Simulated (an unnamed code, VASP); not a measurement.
# MoP in two plane-wave programs, part 2 of 2

Wanted: the spread between two codes on one cell, functional and k mesh. The cell is taken from a series of runs on this material, whose earlier steps may have relaxed, scaled, displaced or heated it; both programs get it as it stands.

VASP 6.6.1 and the unnamed code.

So far: Starting point; VASP: relaxation of cell and atoms, PBEsol; the unnamed code: relaxation of cell and atoms, PBEsol.

### 4. Comparison

Known differences besides the potentials themselves: the cutoff is 420 eV in the unnamed code and 500 eV in VASP; the unnamed code makes its cores anew for this functional, VASP keeps those of its PBE data sets; the unnamed code adds a Pulay correction to the stress that steers its cell, VASP none. Total energies have different zeros and are not compared.

The two programs side by side:

```csv
quantity,unnamed code,VASP,difference
volume (Å³),28.26,28.30,-0.15 %
"edge a after relaxation, in the typed setting (Å)",3.206,3.208,-0.05 %
"edge c after relaxation, in the typed setting (Å)",3.174,3.175,-0.05 %
```

### 5. VASP: relaxation of cell and atoms, PBE with D3(BJ)

The relaxed volume is the usual yardstick between codes: in a stiff, nearly cubic crystal its relative difference is about their pressure difference at one cell divided by the bulk modulus.

Input file INCAR:

```
SYSTEM = MoP
PREC = Accurate
ENCUT = 500
EDIFF = 1E-07
NELM = 120
ISMEAR = 1
SIGMA = 0.2
LREAL = .FALSE.
ALGO = Normal
GGA = PE
IVDW = 12
NBANDS = 15
LASPH = .TRUE.
LORBIT = 11
LWAVE = .FALSE.
LCHARG = .FALSE.
ISIF = 3
IBRION = 2
NSW = 80
EDIFFG = -0.005
GGA_COMPAT = .FALSE.
NELMIN = 4
KPAR = 2
```

Input file POSCAR:

```
MoP
1.0
    3.2063550000      0.0000000000      0.0000000000
   -1.6031770000      2.7767850000      0.0000000000
    0.0000000000      0.0000000000      3.1735660000
Mo P
1 1
Direct
    0.0000000000      0.0000000000      0.0000000000
    0.3333333333      0.6666666667      0.5000000000
```

Input file KPOINTS:

```
Automatic mesh
0
Gamma
15 15 16
0 0 0
```

The projector-augmented-wave data sets are Mo_sv and P (PBE family, release 64).

Launch:

```bash
> mpirun -np 2 vasp_std
```

Numbers of over 12 decimals in the logs are rounded to 6 here.

Output:

```text
[banner, memory and clock lines left out]
running    2 mpi-ranks, on    1 nodes
[...]
LDA part: xc-table for (Slater+PW92), standard interpolation
 POSCAR, INCAR and KPOINTS ok, starting setup
[...]
entering main loop
       N       E                     dE             d eps       ncg     rms          rms(c)
DAV:   1     0.116912182436E+03    0.11691E+03   -0.98143E+03  7298   0.117E+03
DAV:   2    -0.162344516021E+02   -0.13315E+03   -0.13009E+03  9061   0.324E+02
DAV:   3    -0.186354079129E+02   -0.24010E+01   -0.23894E+01  8606   0.421E+01
DAV:   4    -0.186470370732E+02   -0.11629E-01   -0.11625E-01  9110   0.332E+00
[...]
DAV:  12    -0.176516784023E+02    0.29391E-06   -0.88663E-07  9033   0.755E-03    0.150E-03
DAV:  13    -0.176516782331E+02    0.16917E-06   -0.36291E-08  4345   0.183E-03    0.942E-04
DAV:  14    -0.176516782290E+02    0.41573E-08   -0.50313E-09  3939   0.627E-04
   1 F= -.18930314E+02 E0= -.18930145E+02  d E =-.189303E+02
[... from here on, the cycles between the ionic steps are left out ...]
   2 F= -.18929804E+02 E0= -.18929631E+02  d E =0.510246E-03
   3 F= -.18930614E+02 E0= -.18930444E+02  d E =-.300086E-03
   4 F= -.18930668E+02 E0= -.18930494E+02  d E =-.535099E-04
   5 F= -.18930670E+02 E0= -.18930496E+02  d E =-.555766E-04
[...]
reached required accuracy - stopping structural energy minimisation
```

OUTCAR, selected parts (step 5):

```text
 Edisp (eV)   -1.28365

 Edisp (eV)   -1.28366

  Total       0.00173     0.00173     0.00211     0.00000     0.00000     0.00000
  in kB       0.09841     0.09841     0.11983     0.00000     0.00000     0.00000
  external pressure =        0.11 kB  Pullay stress =        0.00 kB

 POSITION                                       TOTAL-FORCE (eV/Angst)
 -----------------------------------------------------------------------------------
     -0.00000      0.00000     -0.00000        -0.000000      0.000000      0.000000
      0.00000      1.84717      1.58761         0.000000     -0.000000     -0.000000
 -----------------------------------------------------------------------------------
    total drift:                               -0.000007      0.000002     -0.000000

  FREE ENERGIE OF THE ION-ELECTRON SYSTEM (eV)
  ---------------------------------------------------
  free  energy   TOTEN  =       -18.9306695953 eV

  energy  without entropy=      -18.9301499805  energy(sigma->0) =      -18.93049639

[... 2 parts as in an earlier step ...]

[... 2 further parts left out ...]
[key lines of the parts left out:]
E-fermi :  12.2181
```

### 6. The unnamed code: relaxation of cell and atoms, PBE with D3(BJ)

The same cell, functional, mesh and smearing now go to the unnamed code, which takes its cutoff from its data sets.

The cell is taken from a series of runs on this material, whose earlier steps may have relaxed, scaled, displaced or heated it; both programs get it as it stands.

Input file input.yaml:

```yaml
crystal:
  lattice:
    - [3.2063548043, 0.0, 0.0]
    - [-1.6031774021, 2.7767847141, 0.0]
    - [0.0, 0.0, 3.1735656132]
  atoms:
    - { symbol: Mo, position: [0.0, 0.0, 0.0] }
    - { symbol: P, position: [0.3333333333, 0.6666666667, 0.5] }
kpoints:
  mp_grid: { grid: [15, 15, 16] }
hamiltonian:
  xc: pbe
  dispersion: d3bj
scf:
  occupations: { method: methfessel_paxton, width: 0.2 }
output:
  forces: true
  stress: true
  eigenvalues: true
relax:
  adjacent_minimum: "off"
  f_tol: 0.001
  max_steps: 60
  cell: { stress_tol: 0.01 }
```

Launch:

```bash
> dft run input.yaml --threads 4 --pin off --max-ram 14336MiB --backend cpu --events-out ev --progress --plain --runs-dir out
```

Output:

```text
[...]
Crystal: 2 atoms, lattice volume = 28.255 Å³
Basis set: ecut = 420 eV, 551 PW (Γ), exchange–correlation on 48×48×48 points (8 copies of the dense FFT grid, shifted against one another)
Bands: 14, of which v1, the nominal top of the filled ones, is band 10 counted from 1 (9 counted from 0)
Symmetry: 12 space group operations
[...]
k-points: 243 of 3600 (time reversal used)
[...]
k-point 242: bands = [... 6 lower, 11.9088, 14.4199, 16.3223, 19.2829, 21.1368, 22.0258, 22.0419, 22.7534]
--- Relaxed structure (5 steps of the walk, 5 accepted, 1 SCFs on fresh bases) ---
[...]
cell:  # Å, volume = 28.1323 Å³
    - [3.198704, -2.879851760352105e-11, 0.0]
    - [-1.599352, 2.770159, 0.0]
    - [0.0, 0.0, 3.174869]
  atoms:
    - { symbol: Mo, position: [0, -3.7007434155248937e-17, 0.0] }
    - { symbol: P, position: [0.333333, 0.666667, 0.500000] }
[key lines of the parts left out:]
SCF converged after 4 iterations
Free energy (F): -5714.330307 eV
Fermi energy:    17.673844 eV
P = ⅓ Tr σ = -0.0006 GPa (-0.006 kbar)
```

Elapsed: 14 s, on 4 threads of Arm Neoverse V1, shared host; peak memory 0.45 GiB.

### 7. Side by side

Compared:

```csv
quantity,unnamed code,VASP,difference
volume (Å³),28.13,28.15,-0.05 %
"edge a after relaxation, in the typed setting (Å)",3.199,3.199,-0.02 %
"edge c after relaxation, in the typed setting (Å)",3.175,3.175,-0.01 %
```

### 8. Outcome

| Quantity | Value |
| --- | --- |
| difference in volume (relaxation of cell and atoms, PBEsol) | -0.15 % |
| difference in volume (relaxation of cell and atoms, PBE with D3(BJ)) | -0.054 % |

The difference in volume is -0.15 % (relaxation of cell and atoms, PBEsol), within the 1.2 % picked in this series as the mark of a large difference, as far as the stopping tolerances let one tell. 2 further pairs of this series are not shown here. Such differences can come from data sets, numerical settings and the points named under the comparisons, not from the functional's error against experiment.

[Lines on the potential files, build, host, timing and source positions are cut from VASP's logs without a mark.]

[Logs are printed without paths, hosts, clocks, repeated set-up lines and the standing remarks that a program may print on its own settings, such as how far it seeks lower states.]

[Hosts, paths, dates, database ids (printed as entryN), source tags and the programs' standing remarks are cut or masked in the printed files.]

[VASP runs that did not converge can be left out without a line of their own.]
